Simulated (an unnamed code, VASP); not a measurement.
**Cross-check of GaSe between VASP and the unnamed code**

One calculation is typed for both programs; each brings its own data sets and cutoff. How far apart do they land?

Main program and level: unnamed code; plane waves, with VASP 6.6.1 beside it; band structure at PBE.

The database entry behind the starting cell differs from later determinations by our own check (a about 0.4 % short), so it need not match the best structure at ambient conditions.

## 1. Set-up

The structure is hexagonal, space group P6_3/mmc (No. 194). The conventional cell has a = 3.742 Å, b = 3.742 Å, c = 15.919 Å, α = 90.00°, β = 90.00°, γ = 120.00°. Nearest to Ga lie 1 Ga at 2.32 Å and 3 Se at 2.48 Å. Nearest to Se lie 3 Ga at 2.48 Å. Farther neighbours and most contacts between anions are not listed.

Coordinates:

```cif
data_structure
_symmetry_space_group_name_H-M 'P6_3/mmc'
_symmetry_Int_Tables_number 194
_cell_length_a 3.7420
_cell_length_b 3.7420
_cell_length_c 15.9190
_cell_angle_alpha 90.000
_cell_angle_beta 90.000
_cell_angle_gamma 120.000
_cell_volume 193.04
loop_
_atom_site_label
_atom_site_type_symbol
_atom_site_symmetry_multiplicity
_atom_site_Wyckoff_symbol
_atom_site_fract_x
_atom_site_fract_y
_atom_site_fract_z
_atom_site_occupancy
Ga1 Ga 4 f 0.33333 0.66667 0.17700 1
Se1 Se 4 f 0.33333 0.66667 0.60000 1
```

## 2. VASP: band structure, PBE

The same path points are solved in both programs, so levels can be compared one by one.

Lines of VASP's logs that name or quote its potential files are left out.

Contents of INCAR:

```
SYSTEM = GaSe
PREC = Accurate
ENCUT = 430
EDIFF = 1E-08
NELM = 100
ISMEAR = 0
SIGMA = 0.01
LREAL = .FALSE.
ALGO = Normal
GGA = PE
NBANDS = 47
LORBIT = 11
LWAVE = .TRUE.
LCHARG = .FALSE.
KPAR = 4
```

Contents of POSCAR:

```
GaSe
1.0
    3.7420000000      0.0000000000      0.0000000000
   -1.8710000000      3.2406670610      0.0000000000
    0.0000000000      0.0000000000     15.9190000000
Ga Se
4 4
Direct
    0.3333333333      0.6666666667      0.1770000000
    0.6666666667      0.3333333333      0.6770000000
    0.3333333333      0.6666666667      0.3230000000
    0.6666666667      0.3333333333      0.8230000000
    0.3333333333      0.6666666667      0.6000000000
    0.6666666667      0.3333333333      0.1000000000
    0.3333333333      0.6666666667      0.9000000000
    0.6666666667      0.3333333333      0.4000000000
```

Contents of KPOINTS:

```
Automatic mesh
0
Gamma
6 6 1
0 0 0
```

Contents of KPOINTS_OPT:

```
Line mode
8
Line-mode
Reciprocal
  0.00000000   0.00000000   0.00000000 GAMMA
  0.50000000   0.00000000   0.00000000 M

  0.50000000   0.00000000   0.00000000 M
  0.33333333   0.33333333   0.00000000 K

  0.33333333   0.33333333   0.00000000 K
  0.00000000   0.00000000   0.00000000 GAMMA

  0.00000000   0.00000000   0.00000000 GAMMA
  0.00000000   0.00000000   0.50000000 A

  0.00000000   0.00000000   0.50000000 A
  0.50000000   0.00000000   0.50000000 L

  0.50000000   0.00000000   0.50000000 L
  0.33333333   0.33333333   0.50000000 H

  0.33333333   0.33333333   0.50000000 H
  0.00000000   0.00000000   0.50000000 A

  0.50000000   0.00000000   0.50000000 L
  0.50000000   0.00000000   0.00000000 M

  0.33333333   0.33333333   0.00000000 K
  0.33333333   0.33333333   0.50000000 H
```

Potentials, in the order of the species: Ga_d_GW and Se_GW (PBE family, release 64).

Run with:

```console
$ mpirun -np 8 vasp_std
```

Numbers of over 12 decimals in the logs are rounded to 6 here.

Output:

```text
[banner, memory and clock lines left out]
running    8 mpi-ranks, on    1 nodes
 distrk:  each k-point on    2 cores,    4 groups
 distr:  one band on    1 cores,    2 groups

 POSCAR found type information on POSCAR GaSe
 POSCAR found :  2 types and       8 ions
|                                                                             |
|           W    W    AA    RRRRR   N    N  II  N    N   GGGG   !!!           |
|           W    W   A  A   R    R  NN   N  II  NN   N  G    G  !!!           |
|           W    W  A    A  R    R  N N  N  II  N N  N  G       !!!           |
|           W WW W  AAAAAA  RRRRR   N  N N  II  N  N N  G  GGG   !            |
|           WW  WW  A    A  R   R   N   NN  II  N   NN  G    G                |
|           W    W  A    A  R    R  N    N  II  N    N   GGGG   !!!           |
|                                                                             |
|     For optimal performance we recommend to set                             |
|       NCORE = 2 up to number-of-cores-per-socket                            |
|     NCORE specifies how many cores store one orbital (NPAR=cpu/NCORE).      |
|     This setting can greatly improve the performance of VASP for DFT.       |
|     The default, NCORE=1 might be grossly inefficient on modern             |
|     multi-core architectures or massively parallel machines. Do your        |
|     Unfortunately you need to use the default for GW and RPA                |
|     calculations (for HF NCORE is supported but not extensively tested      |
|     yet).                                                                   |
|                                                                             |

 LDA part: xc-table for (Slater+PW92), standard interpolation
|                                                                             |
|           W    W    AA    RRRRR   N    N  II  N    N   GGGG   !!!           |
|           W    W   A  A   R    R  NN   N  II  NN   N  G    G  !!!           |
|           W    W  A    A  R    R  N N  N  II  N N  N  G       !!!           |
|           W WW W  AAAAAA  RRRRR   N  N N  II  N  N N  G  GGG   !            |
|           WW  WW  A    A  R   R   N   NN  II  N   NN  G    G                |
|           W    W  A    A  R    R  N    N  II  N    N   GGGG   !!!           |
|                                                                             |
|     The number of bands has been changed from the values supplied in        |
|     The orbitals not found in the WAVECAR file will be initialized with     |
|     random numbers, which is usually adequate. For correlated               |
|     calculations, however, you should redo the groundstate calculation.     |
|     I found NBANDS = 47. Now, NBANDS = 48.                                  |
|                                                                             |

 POSCAR, INCAR and KPOINTS ok, starting setup
 FFT: planning ... GRIDC
 FFT: planning ... GRID_SOFT
 FFT: planning ... GRID
 WAVECAR not read
 entering main loop
       N       E                     dE             d eps       ncg     rms          rms(c)
DAV:   1     0.796615371085E+03    0.79662E+03   -0.33151E+04   672   0.169E+03
DAV:   2     0.831237902727E+02   -0.71349E+03   -0.69321E+03   752   0.485E+02
DAV:   3    -0.226358245176E+02   -0.10576E+03   -0.10186E+03   864   0.219E+02
DAV:   4    -0.303033095301E+02   -0.76675E+01   -0.76317E+01  1032   0.564E+01
DAV:   5    -0.304950323853E+02   -0.19172E+00   -0.19159E+00   920   0.938E+00    0.802E+00
DAV:   6    -0.300272857809E+02    0.46775E+00   -0.81168E-01  1064   0.153E+01    0.466E+00
DAV:   7    -0.299522839727E+02    0.75002E-01   -0.59043E-01   848   0.353E+00    0.954E-01
DAV:   8    -0.299555368447E+02   -0.32529E-02   -0.43814E-02   976   0.168E+00    0.243E-01
DAV:   9    -0.299552698199E+02    0.26702E-03   -0.11522E-02   888   0.938E-01    0.718E-02
DAV:  10    -0.299556009286E+02   -0.33111E-03   -0.17889E-03   960   0.469E-01    0.286E-02
DAV:  11    -0.299556451162E+02   -0.44188E-04   -0.19778E-04   944   0.206E-01    0.163E-02
DAV:  12    -0.299556833986E+02   -0.38282E-04   -0.67196E-05   856   0.421E-02    0.460E-03
DAV:  13    -0.299556863055E+02   -0.29068E-05   -0.62821E-06   920   0.164E-02    0.196E-03
DAV:  14    -0.299556868530E+02   -0.54750E-06   -0.14507E-06   864   0.744E-03    0.835E-04
DAV:  15    -0.299556867896E+02    0.63423E-07   -0.33931E-07   912   0.743E-03    0.279E-04
DAV:  16    -0.299556868593E+02   -0.69791E-07   -0.23552E-08   616   0.109E-03    0.767E-05
DAV:  17    -0.299556868651E+02   -0.57789E-08   -0.31487E-09   464   0.440E-04
   1 F= -.29955687E+02 E0= -.29955687E+02  d E =-.200421E-11
 Start KPOINTS_OPT (optional k-point list driver)
k-point batch [1-7\72]
       N       E                     dE             ncg
DAV:   1     0.217858957985E+04   -0.36682E+04      688
DAV:   2    -0.289258831833E+04   -0.50712E+04      760
DAV:   3    -0.369439966724E+04   -0.80181E+03      856
DAV:   4    -0.375156411474E+04   -0.57164E+02      960
DAV:   5    -0.375360911646E+04   -0.20450E+01      952
DAV:   6    -0.375368749124E+04   -0.78375E-01      944
DAV:   7    -0.375369077817E+04   -0.32869E-02      992
DAV:   8    -0.375369087484E+04   -0.96675E-04      960
DAV:   9    -0.375369087788E+04   -0.30311E-05     1016
DAV:  10    -0.375369087798E+04   -0.99591E-07      800
DAV:  11    -0.375369087798E+04   -0.42360E-08      608
[...]
k-point batch [71-72\72]
       N       E                     dE             ncg
DAV:   1     0.127243939483E+05   -0.43982E+04      192
DAV:   2     0.113186991393E+05   -0.14057E+04      216
DAV:   3     0.111181444456E+05   -0.20055E+03      232
DAV:   4     0.111026538509E+05   -0.15491E+02      288
DAV:   5     0.111022945450E+05   -0.35931E+00      264
DAV:   6     0.111022834998E+05   -0.11045E-01      272
DAV:   7     0.111022830179E+05   -0.48190E-03      272
DAV:   8     0.111022830072E+05   -0.10622E-04      296
DAV:   9     0.111022830069E+05   -0.31008E-06      272
DAV:  10     0.111022830069E+05   -0.47276E-08      200
 writing wavefunctions
```

Parts of OUTCAR (step 2):

```text
ion  position               nearest neighbor table
   1  0.333  0.667  0.177-   3 2.32   6 2.48   6 2.48   6 2.48
   2  0.667  0.333  0.677-   4 2.32   5 2.48   5 2.48   5 2.48
   3  0.333  0.667  0.323-   1 2.32   8 2.48   8 2.48   8 2.48
   4  0.667  0.333  0.823-   2 2.32   7 2.48   7 2.48   7 2.48
   5  0.333  0.667  0.600-   2 2.48   2 2.48   2 2.48
   6  0.667  0.333  0.100-   1 2.48   1 2.48   1 2.48
   7  0.333  0.667  0.900-   4 2.48   4 2.48   4 2.48
   8  0.667  0.333  0.400-   3 2.48   3 2.48   3 2.48

  LATTYP: Found a hexagonal cell.
 ALAT       =     3.7420000000
 C/A-ratio  =     4.2541421700

 Subroutine GETGRP returns: Found 24 space group operations
 (whereof 12 operations were pure point group operations)

The static configuration has the point symmetry D_3d.
 The point group associated with its full space group is D_6h.

 Found      7 irreducible k-points:

   k-points           NKPTS =      7   k-points in BZ     NKDIM =      7   number of bands    NBANDS=     48

   dimension x,y,z NGX =    28 NGY =   28 NGZ =  108
   dimension x,y,z NGXF=    56 NGYF=   56 NGZF=  216

   ENCUT  =  430.0 eV  31.60 Ry    5.62 a.u.   6.33  6.33 26.92*2*pi/ulx,y,z

   NELECT =      76.0000    total number of electrons

 k-points in reciprocal lattice and weights: Automatic mesh
   0.00000000  0.00000000  0.00000000       0.028
   0.16666667  0.00000000  0.00000000       0.167
   0.33333333  0.00000000  0.00000000       0.167
   0.50000000  0.00000000  0.00000000       0.083
   0.16666667  0.16666667  0.00000000       0.167
   0.33333333  0.16666667  0.00000000       0.333
   0.33333333  0.33333333  0.00000000       0.056

 average (electrostatic) potential at core
       1 -67.1246       2 -67.1246       3 -67.1246       4 -67.1246       5 -54.9573
       6 -54.9573       7 -54.9573       8 -54.9573

 E-fermi :   3.3800

 k-point     1 :       0.0000    0.0000    0.0000
  band No.  band energies     occupation
    ...
     34       2.2834      2.00000
     35       2.2834      2.00000
     36       2.4243      2.00000
     37       2.4243      2.00000
     38       3.3374      2.00000
     39       4.5215      0.00000
     40       5.5404      0.00000
     41       5.8170      0.00000
     42       5.8968      0.00000
     43       7.3208      0.00000
    ...

 k-point     2 :       0.1667    0.0000    0.0000
  band No.  band energies     occupation
    ...
     34       1.8623      2.00000
     35       1.8927      2.00000
     36       2.0754      2.00000
     37       2.1097      2.00000
     38       3.0257      2.00000
     39       5.8131      0.00000
     40       5.8756      0.00000
     41       6.1531      0.00000
     42       6.2201      0.00000
     43       7.4347      0.00000
    ...

 k-point     3 :       0.3333    0.0000    0.0000
  band No.  band energies     occupation
    ...
     34       1.2448      2.00000
     35       1.2823      2.00000
     36       1.4966      2.00000
     37       1.8372      2.00000
     38       1.9713      2.00000
     39       4.7397      0.00000
     40       5.2292      0.00000
     41       5.4576      0.00000
     42       5.7205      0.00000
     43       7.3837      0.00000
    ...

  Total        2.4762465      2.4762465      6.0412754      0.0000000     -0.0000000      0.0000000
  in kB       20.5518292     20.5518292     50.1401046      0.0000000     -0.0000000      0.0000000
  external PRESSURE =      30.4145877 kB  Pullay stress =       0.0000000 kB

  energy-cutoff  :      430.00
  volume of cell :      193.04
      direct lattice vectors                 reciprocal lattice vectors
     3.742000000  0.000000000  0.000000000     0.267236772  0.154289222  0.000000000
    -1.871000000  3.240667061  0.000000000     0.000000000  0.308578444  0.000000000
     0.000000000  0.000000000 15.919000000     0.000000000  0.000000000  0.062818016

 POSITION                                       TOTAL-FORCE (eV/Angst)
 -----------------------------------------------------------------------------------
     -0.00000      2.16044      2.81766         0.000000     -0.000000     -1.245373
      1.87100      1.08022     10.77716        -0.000000     -0.000000     -1.245373
     -0.00000      2.16044      5.14184         0.000000      0.000000      1.245373
      1.87100      1.08022     13.10134        -0.000000      0.000000      1.245373
     -0.00000      2.16044      9.55140        -0.000000      0.000000      0.242951
      1.87100      1.08022      1.59190         0.000000      0.000000      0.242951
     -0.00000      2.16044     14.32710        -0.000000      0.000000     -0.242951
      1.87100      1.08022      6.36760         0.000000      0.000000     -0.242951
 -----------------------------------------------------------------------------------
    total drift:                                0.000000     -0.000000      0.000000

  FREE ENERGIE OF THE ION-ELECTRON SYSTEM (eV)
  ---------------------------------------------------
  free  energy   TOTEN  =       -29.9556868651 eV

  energy  without entropy=      -29.9556868651  energy(sigma->0) =      -29.95568687

 total charge
# of ion       s       p       d       tot
------------------------------------------
    1        0.897   0.764   9.947  11.608
    2        0.897   0.764   9.947  11.608
    3        0.897   0.764   9.947  11.608
    4        0.897   0.764   9.947  11.608
    5        1.463   2.311   0.030   3.804
    6        1.463   2.311   0.030   3.804
    7        1.463   2.311   0.030   3.804
    8        1.463   2.311   0.030   3.804
--------------------------------------------------
tot          9.440  12.298  39.910  61.648

[... 3 further parts left out ...]
```

The run ends at a pressure of 3.04 GPa, with forces up to 1.2 eV/Å.

(Continued in part 2 of 2.)

[Lines on the potential files, build, host, timing and source positions are cut from VASP's logs without a mark.]

[Logs are printed without paths, hosts, clocks, repeated set-up lines and the standing remarks that a program may print on its own settings, such as how far it seeks lower states.]

[Hosts, paths, dates, database ids (printed as entryN), source tags and the programs' standing remarks are cut or masked in the printed files.]
